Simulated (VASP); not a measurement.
# H15Br4N4 (a cell with a defect) in VASP: further runs

One crystal, H15Br4N4 (a cell with a defect), is run at these levels: PBE+D3(BJ); tasks: single point, molecular dynamics.

Program: VASP 6.6.1. These are calculated values, not measurements. Logs are shortened: lines on timing, memory, paths and dates and some standing lists are left out, and cuts for length are marked.

### 1 The crystal as given

The cell holds a defect, 23 atoms: a = 7.067 Å, b = 7.067 Å, c = 7.067 Å, α = 109.47°, β = 109.47°, γ = 109.47°.

### 2 Single point, PBE+D3(BJ)

Contents of INCAR:

```
SYSTEM = H15Br4N4
ALGO = Fast
EDIFF = 1E-6
ENCUT = 520
GGA = PE
ISIF = 2
ISMEAR = -1
IVDW = 12
LASPH = .True.
LCHARG = .False.
LREAL = Auto
LWAVE = .False.
NBANDS = 48
NELM = 100
PREC = Accurate
SIGMA = 0.05
```

Contents of KPOINTS:

```
k-points
0
Gamma
  2 2 2
  0 0 0
```

Contents of POSCAR:

```
H15Br4N4
1.0
   -4.0800000000      4.0800000000      4.0800000000
    4.0800000000     -4.0800000000      4.0800000000
    4.0800000000      4.0800000000     -4.0800000000
H Br N
15 4 4
Direct
    0.0966421569     -0.0912867647      0.0618014706
    0.7679044118      0.2916666667      0.3736887255
    0.5146323529      0.8655392157      0.4916666667
    0.5528553922      0.7091911765      0.0224877451
    0.3677941176      0.0016053922      0.5008700980
   -0.0097794118     -0.0397916667      0.8269485294
    0.0279901961      0.3175735294      0.4622303922
    0.6839338235      0.1771813725      0.6527573529
    0.3232475490      0.4078921569     -0.1482720588
    0.0064460784      0.5512009804      0.4297549020
   -0.1626960784      0.8615441176     -0.0530882353
   -0.0203676471      0.5099877451      0.6458946078
    1.0318014706      0.1402941176      0.0818259804
    0.5422671569      0.0218995098      0.3687745098
    0.5802205882      0.4809191176      0.0649632353
    0.5547671569      0.5148897059      0.5216421569
   -0.0303308824     -0.0177941176      0.4860416667
   -0.0268750000      0.4877328431      0.0042156863
    0.5093872549      0.0265441176     -0.0019362745
   -0.0005882353     -0.0267156863     -0.0093872549
    0.4855882353      0.5379289216     -0.0193014706
    0.5321691176      0.0190931373      0.5052083333
   -0.0426348039      0.4260539216      0.4929779412
```

Potentials or basis: VASP PAW PBE potentials, release 64 (H, Br, N).

The run is started by

```
> cat potpaw_PBE.64/H/POTCAR potpaw_PBE.64/Br/POTCAR potpaw_PBE.64/N/POTCAR > POTCAR
> mpirun -np 1 vasp_std > vasp.out
```

OUTCAR:

```text
SYSTEM = H15Br4N4
   EDIFF = 1E-6
   ENCUT = 520
   GGA = PE
   ISIF = 2
   ISMEAR = -1
   IVDW = 12
   LASPH = .True.
   LREAL = Auto
   NELM = 100
   PREC = Accurate
 IVDW          = 12

 ion  position               nearest neighbor table
   1  0.097  0.909  0.062-  20 1.03
   2  0.768  0.292  0.374-  23 1.13
   3  0.515  0.866  0.492-  22 1.02
   4  0.553  0.709  0.022-  21 1.03
   5  0.368  0.002  0.501-  22 1.12
   6  0.990  0.960  0.827-  20 1.11
   7  0.028  0.318  0.462-  23 1.05
   8  0.684  0.177  0.653-  22 1.08
   9  0.323  0.408  0.852-  21 1.02
  10  0.006  0.551  0.430-  23 1.12
  11  0.837  0.862  0.947-  20 1.01
  12  0.980  0.510  0.646-  23 0.97
  13  0.032  0.140  0.082-  20 1.04
  14  0.542  0.022  0.369-  22 1.00
  15  0.580  0.481  0.065-  21 1.02
  16  0.555  0.515  0.522-
  17  0.970  0.982  0.486-
  18  0.973  0.488  0.004-
  19  0.509  0.027  0.998-
  20  0.999  0.973  0.991-  11 1.01   1 1.03  13 1.04   6 1.11
  21  0.486  0.538  0.981-   9 1.02  15 1.02   4 1.03
  22  0.532  0.019  0.505-  14 1.00   3 1.02   8 1.08   5 1.12
  23  0.957  0.426  0.493-  12 0.97   7 1.05  10 1.12   2 1.13

  LATTYP: Found a body centered cubic cell.
 ALAT       =     8.1600000000

  Lattice vectors:

 A1 = (  -4.0800000000,   4.0800000000,   4.0800000000)
 A2 = (   4.0800000000,  -4.0800000000,   4.0800000000)
 A3 = (   4.0800000000,   4.0800000000,  -4.0800000000)

Analysis of symmetry for initial positions (statically):
=====================================================================
 Subroutine PRICEL returns:
 Original cell was already a primitive cell.

 Routine SETGRP: Setting up the symmetry group for a
 body centered cubic supercell.

 Subroutine GETGRP returns: Found  1 space group operations
 (whereof  1 operations were pure point group operations)
 out of a pool of 48 trial point group operations.

The static configuration has the point symmetry C_1 .

Analysis of symmetry for dynamics (positions and initial velocities):
=====================================================================
 Subroutine PRICEL returns:
 Original cell was already a primitive cell.

 Routine SETGRP: Setting up the symmetry group for a
 body centered cubic supercell.

 Subroutine GETGRP returns: Found  1 space group operations
 (whereof  1 operations were pure point group operations)
 out of a pool of 48 trial point group operations.

The dynamic configuration has the point symmetry C_1 .

 Subroutine INISYM returns: Found  1 space group operations
 (whereof  1 operations are pure point group operations),
 and found     1 'primitive' translations

----------------------------------------------------------------------------------------

                                     Primitive cell

  volume of cell :     271.6692

  direct lattice vectors                    reciprocal lattice vectors
    -4.080000000  4.080000000  4.080000000     0.000000000  0.122549020  0.122549020
     4.080000000 -4.080000000  4.080000000     0.122549020  0.000000000  0.122549020
     4.080000000  4.080000000 -4.080000000     0.122549020  0.122549020  0.000000000

  length of vectors
     7.066767295  7.066767295  7.066767295     0.173310486  0.173310486  0.173310486

  position of ions in fractional coordinates (direct lattice)
     0.096642157  0.908713235  0.061801471
     0.767904412  0.291666667  0.373688726
     0.514632353  0.865539216  0.491666667
     0.552855392  0.709191176  0.022487745
     0.367794118  0.001605392  0.500870098
     0.990220588  0.960208333  0.826948529
[... 15 lines left out ...]
     0.532169118  0.019093137  0.505208333
     0.957365196  0.426053922  0.492977941

  ion indices of the primitive-cell ions
   primitive index   ion index
                 1           1
                 2           2
                 3           3
                 4           4
                 5           5
                 6           6
[... 15 lines left out ...]
                22          22
                23          23

----------------------------------------------------------------------------------------

 KPOINTS: k-points

Automatic generation of k-mesh.
 Grid dimensions read from file:
 generate k-points for:    2    2    2

 Generating k-lattice:

  Cartesian coordinates                     Fractional coordinates (reciprocal lattice)
     0.000000000  0.061274510  0.061274510     0.500000000  0.000000000  0.000000000
     0.061274510  0.000000000  0.061274510     0.000000000  0.500000000  0.000000000
     0.061274510  0.061274510  0.000000000     0.000000000  0.000000000  0.500000000

  Length of vectors
     0.086655243  0.086655243  0.086655243

  Shift w.r.t. Gamma in fractional coordinates (k-lattice)
     0.000000000  0.000000000  0.000000000

 Subroutine IBZKPT returns following result:
 ===========================================

 Found      8 irreducible k-points:

 Following reciprocal coordinates:
            Coordinates               Weight
  0.000000  0.000000  0.000000      1.000000
  0.500000  0.000000  0.000000      1.000000
  0.000000  0.500000  0.000000      1.000000
  0.000000  0.000000  0.500000      1.000000
  0.500000  0.000000  0.500000      1.000000
  0.500000  0.500000  0.000000      1.000000
  0.000000  0.500000  0.500000      1.000000
  0.500000  0.500000  0.500000      1.000000
   k-points           NKPTS =      8   k-points in BZ     NKDIM =      8   number of bands    NBANDS=     48
   number of dos      NEDOS =    301   number of ions     NIONS =     23
   total plane-waves  NPLWV = 157464
   dimension x,y,z NGX =    54 NGY =   54 NGZ =   54
   dimension x,y,z NGXF=   108 NGYF=  108 NGZF=  108
   ions per type =              15   4   4
   NGX,Y,Z   is equivalent  to a cutoff of  12.70, 12.70, 12.70 a.u.
   NGXF,Y,Z  is equivalent  to a cutoff of  25.41, 25.41, 25.41 a.u.
 SYSTEM =  H15Br4N4
   PREC   = accura    normal or accurate (medium, high low for compatibility)
   ISTART =      0    job   : 0-new  1-cont  2-samecut
   ICHARG =      2    charge: 1-file 2-atom 10-const
   ISPIN  =      1    spin polarized calculation?
   LNONCOLLINEAR =      F non collinear calculations
   LSORBIT =      F    spin-orbit coupling
   LASPH  =      T    aspherical Exc in radial PAW
   ENCUT  =  520.0 eV  38.22 Ry    6.18 a.u.  13.14 13.14 13.14*2*pi/ulx,y,z
   NELM   =    100;   NELMIN=  2; NELMDL= -5     # of ELM steps
   EDIFF  = 0.1E-05   stopping-criterion for ELM
   LREAL  =      T    real-space projection
   EDIFFG = 0.1E-04   stopping-criterion for IOM
   NSW    =      0    number of steps for IOM
   IBRION =     -1    ionic relax: 0-MD 1-quasi-New 2-CG
   NFREE  =      0    steps in history (QN), initial steepest desc. (CG)
   ISIF   =      2    stress and relaxation
   ISYM   =      2    0-nonsym 1-usesym 2-fastsym
   POTIM  = 0.5000    time-step for ionic-motion
   TEBEG  =    0.0;   TEEND  =   0.0 temperature during run
   PSTRESS=    0.0 pullay stress
   NELECT =      63.0000    total number of electrons
   NUPDOWN=      -1.0000    fix difference up-down
   EMIN   =  10.00;   EMAX   =-10.00  energy-range for DOS
   EFERMI =   0.00;   METHOD = LEGACY
   ISMEAR =    -1;   SIGMA  =   0.05  broadening in eV -4-tet -1-fermi 0-gaus
   EFERMI_NEDOS =   21; number of points for ismear=-14 and -15
   IALGO  =     68    algorithm
   IMIX   =      4    mixing-type and parameters
     AMIX     =   0.40;   BMIX     =  1.00
     AMIX_MAG =   1.60;   BMIX_MAG =  1.00
  volume/ion in A,a.u.               =      11.81        79.71
  Fermi-wavevector in a.u.,A,eV,Ry     =   1.005792  1.900671 13.763893  1.011618
  Thomas-Fermi vector in A             =   2.138494
   LORBIT       =      0    0 simple, 1 ext, 2 COOP (PROOUT), +10 PAW based schemes
   GGA     = PE    functional components
   LHFCALC =     F    Hartree Fock is set to
   AEXX    =    0.0000 exact exchange contribution
   IVDW    =    12    specifies the selected vdW correction
   LEPSILON=     F    determine dielectric tensor
   LRPA    =     F    only Hartree local field effects (RPA)
 non-spin polarized calculation
 RMM-DIIS sequential band-by-band and
  energy-cutoff  :      520.00
  volume of cell :      271.67
 maximum number of plane-waves:      7395
 NGX is ok and might be reduce to    54
   NGX = 27   NGY = 27   NGZ = 27

 number of electron      63.0000001 magnetization

 Free energy of the ion-electron system (eV)
  ---------------------------------------------------
  ext. energy  EPLUGINS =         0.00000000
  ---------------------------------------------------
  free energy    TOTEN  =       -99.04189939 eV

  energy without entropy =      -98.98585812  energy(sigma->0) =      -99.01387875

 E-fermi :  -0.6552     XC(G=0):  -7.9124

 val. band max:       -0.6573094155   @ k =   0.5000   0.5000   0.0000
 cond. band min:      -0.6324787926   @ k =   0.5000   0.0000   0.0000
 fundamental gap:      0.0248306228
 Fermi energy:        -0.6551876266

 k-point     1 :       0.0000    0.0000    0.0000
  band No.  band energies     occupation
      1     -19.2246      2.00000
      2     -19.1043      2.00000
      3     -18.8414      2.00000
      4     -16.5429      2.00000
      5     -13.5720      2.00000
      6     -13.4327      2.00000
[... 35 lines left out ...]
     42       6.7354      0.00000
     43       7.2526      0.00000

 k-point     2 :       0.5000    0.0000    0.0000
  band No.  band energies     occupation
      1     -19.2130      2.00000
      2     -19.1088      2.00000
      3     -18.8439      2.00000
      4     -16.5401      2.00000
      5     -13.5853      2.00000
      6     -13.4437      2.00000
[... 35 lines left out ...]
     42       7.0037      0.00000
     43       7.2821      0.00000

 k-point     3 :       0.0000    0.5000    0.0000
  band No.  band energies     occupation
      1     -19.2151      2.00000
      2     -19.1042      2.00000
      3     -18.8459      2.00000
      4     -16.5379      2.00000
      5     -13.6039      2.00000
      6     -13.4798      2.00000
[... 35 lines left out ...]
     42       7.1389      0.00000
     43       7.4120      0.00000

 k-point     4 :       0.0000    0.0000    0.5000
  band No.  band energies     occupation
      1     -19.2104      2.00000
      2     -19.1120      2.00000
      3     -18.8427      2.00000
      4     -16.5404      2.00000
      5     -13.5901      2.00000
      6     -13.4870      2.00000
[... 35 lines left out ...]
     42       7.0958      0.00000
     43       7.3658      0.00000

 k-point     5 :       0.5000    0.0000    0.5000
  band No.  band energies     occupation
      1     -19.2155      2.00000
      2     -19.1035      2.00000
      3     -18.8466      2.00000
      4     -16.5412      2.00000
      5     -13.5889      2.00000
      6     -13.4772      2.00000
[... 35 lines left out ...]
     42       6.8963      0.00000
     43       7.2699      0.00000

 k-point     6 :       0.5000    0.5000    0.0000
  band No.  band energies     occupation
      1     -19.2103      2.00000
      2     -19.1120      2.00000
      3     -18.8429      2.00000
      4     -16.5390      2.00000
      5     -13.5961      2.00000
      6     -13.4910      2.00000
[... 35 lines left out ...]
     42       7.2921      0.00000
     43       7.6270      0.00000

 k-point     7 :       0.0000    0.5000    0.5000
  band No.  band energies     occupation
      1     -19.2123      2.00000
      2     -19.1083      2.00000
      3     -18.8440      2.00000
      4     -16.5395      2.00000
      5     -13.5985      2.00000
      6     -13.5004      2.00000
[... 35 lines left out ...]
     42       7.1749      0.00000
     43       7.3684      0.00000

 k-point     8 :       0.5000    0.5000    0.5000
  band No.  band energies     occupation
      1     -19.2123      2.00000
      2     -19.1068      2.00000
      3     -18.8408      2.00000
      4     -16.5340      2.00000
      5     -13.6388      2.00000
      6     -13.5472      2.00000
[... 35 lines left out ...]
     42       7.1903      0.00000
     43       7.2846      0.00000
 [bands above 43 left out]

------------------------ aborting loop because EDIFF is reached ----------------------------------------

 Edisp (eV)   -1.80633

 E8    (eV) :    -0.5395

  FORCE on cell =-STRESS in cart. coord.  units (eV):
  Direction    XX          YY          ZZ          XY          YZ          ZX
  --------------------------------------------------------------------------------------
  -------------------------------------------------------------------------------------
  Total      -0.65415    -0.16338    -6.43844     0.96423     0.47025    -0.45118
  in kB      -3.85789    -0.96357   -37.97087     5.68660     2.77329    -2.66085
  external pressure =      -14.26 kB  Pullay stress =        0.00 kB

 VOLUME and BASIS-vectors are now :
 -----------------------------------------------------------------------------
  energy-cutoff  :      520.00
  volume of cell :      271.67
      direct lattice vectors                 reciprocal lattice vectors
    -4.080000000  4.080000000  4.080000000     0.000000000  0.122549020  0.122549020
     4.080000000 -4.080000000  4.080000000     0.122549020  0.000000000  0.122549020
     4.080000000  4.080000000 -4.080000000     0.122549020  0.122549020  0.000000000

 POSITION                                       TOTAL-FORCE (eV/Angst)
 -----------------------------------------------------------------------------------
      3.56540     -3.06110      3.84970         0.269366      0.087430      0.733754
     -0.41840      3.46770      2.79840         0.486719      0.650723      2.100495
      3.43770      0.57430      3.62510        -0.415122      1.143159      0.044533
      0.72960     -0.54610      5.05740        -0.250462     -0.102710     -0.613547
      0.54950      3.53760     -0.53640        -0.758393      0.898355      2.026120
      3.25150      3.49640      4.58380         0.734282      1.273588     -0.867583
[... 15 lines left out ...]
     -0.03210      4.15460      0.18790         2.561277     -0.628463     -1.946809
     -0.15640      4.17910      3.63300        -3.377943     -4.061147      1.499362
 -----------------------------------------------------------------------------------
    total drift:                               -0.004954     -0.006627      0.000162

  FREE ENERGIE OF THE ION-ELECTRON SYSTEM (eV)
  ---------------------------------------------------
  free  energy   TOTEN  =      -100.8482249076 eV

  energy  without entropy=     -100.7921836344  energy(sigma->0) =     -100.82020427
```

It took 2.4 min on 1 thread of Intel Xeon Platinum 8488C (Sapphire Rapids), shared host; peak memory 0.4 GiB.

Results:

- Free energy: -100.8482 eV
- Pressure: -1.4 GPa
- Largest force: 5.491 eV/Å
- Band gap on the k mesh: none (metal or under the smearing width)
- Dispersion energy per atom: -0.079 eV

Forces on the atoms (eV/Å):
```
H    0.269  0.087  0.734
H    0.487  0.651  2.100
H   -0.415  1.143  0.045
H   -0.250 -0.103 -0.614
H   -0.758  0.898  2.026
H    0.734  1.274 -0.868
H    0.943  0.493  0.166
H   -0.260 -0.040 -1.309
H    0.186 -0.306  0.233
H   -0.256  1.110 -2.436
H    0.047 -0.619 -0.534
H    2.215  1.747 -0.570
H   -0.156  0.814  0.001
H   -0.993 -1.443  0.551
H    0.213 -0.073  0.309
Br   0.269 -0.536 -0.383
Br  -0.253  0.591  0.155
Br  -0.016  0.327  0.165
Br   0.063  0.019 -0.209
N   -0.895 -1.765  1.061
N   -0.356  0.419 -0.176
N    2.561 -0.628 -1.947
N   -3.378 -4.061  1.499
```

Levels at points of the mesh, in eV from the Fermi level:
| k point | band 29 | band 30 | band 31 | band 32 | band 33 | band 34 |
| --- | --- | --- | --- | --- | --- | --- |
| (0.00, 0.00, 0.00) | -0.24 | -0.15 | -0.09 | 0.11 | 3.67 | 4.82 |
| (0.50, 0.00, 0.00) | -0.57 | -0.37 | -0.33 | 0.02 | 5.09 | 5.63 |
| (0.00, 0.50, 0.00) | -0.53 | -0.31 | -0.25 | 0.09 | 5.17 | 5.48 |
| (0.00, 0.00, 0.50) | -0.60 | -0.31 | -0.25 | -0.07 | 5.15 | 5.50 |
| (0.50, 0.00, 0.50) | -0.53 | -0.40 | -0.29 | -0.23 | 5.19 | 5.49 |
| (0.50, 0.50, 0.00) | -0.71 | -0.30 | -0.20 | 0.00 | 5.06 | 5.45 |
| (0.00, 0.50, 0.50) | -0.51 | -0.49 | -0.31 | 0.03 | 5.13 | 5.53 |
| (0.50, 0.50, 0.50) | -0.32 | -0.30 | -0.22 | -0.19 | 6.04 | 6.36 |

Caveat: the k mesh is coarse (spacing up to 0.54 Å⁻¹), so the values aren't converged; an odd number of electrons without spin polarisation forces a metal; a magnetic or distorted state may lie lower.

[end of part 1 of 3]
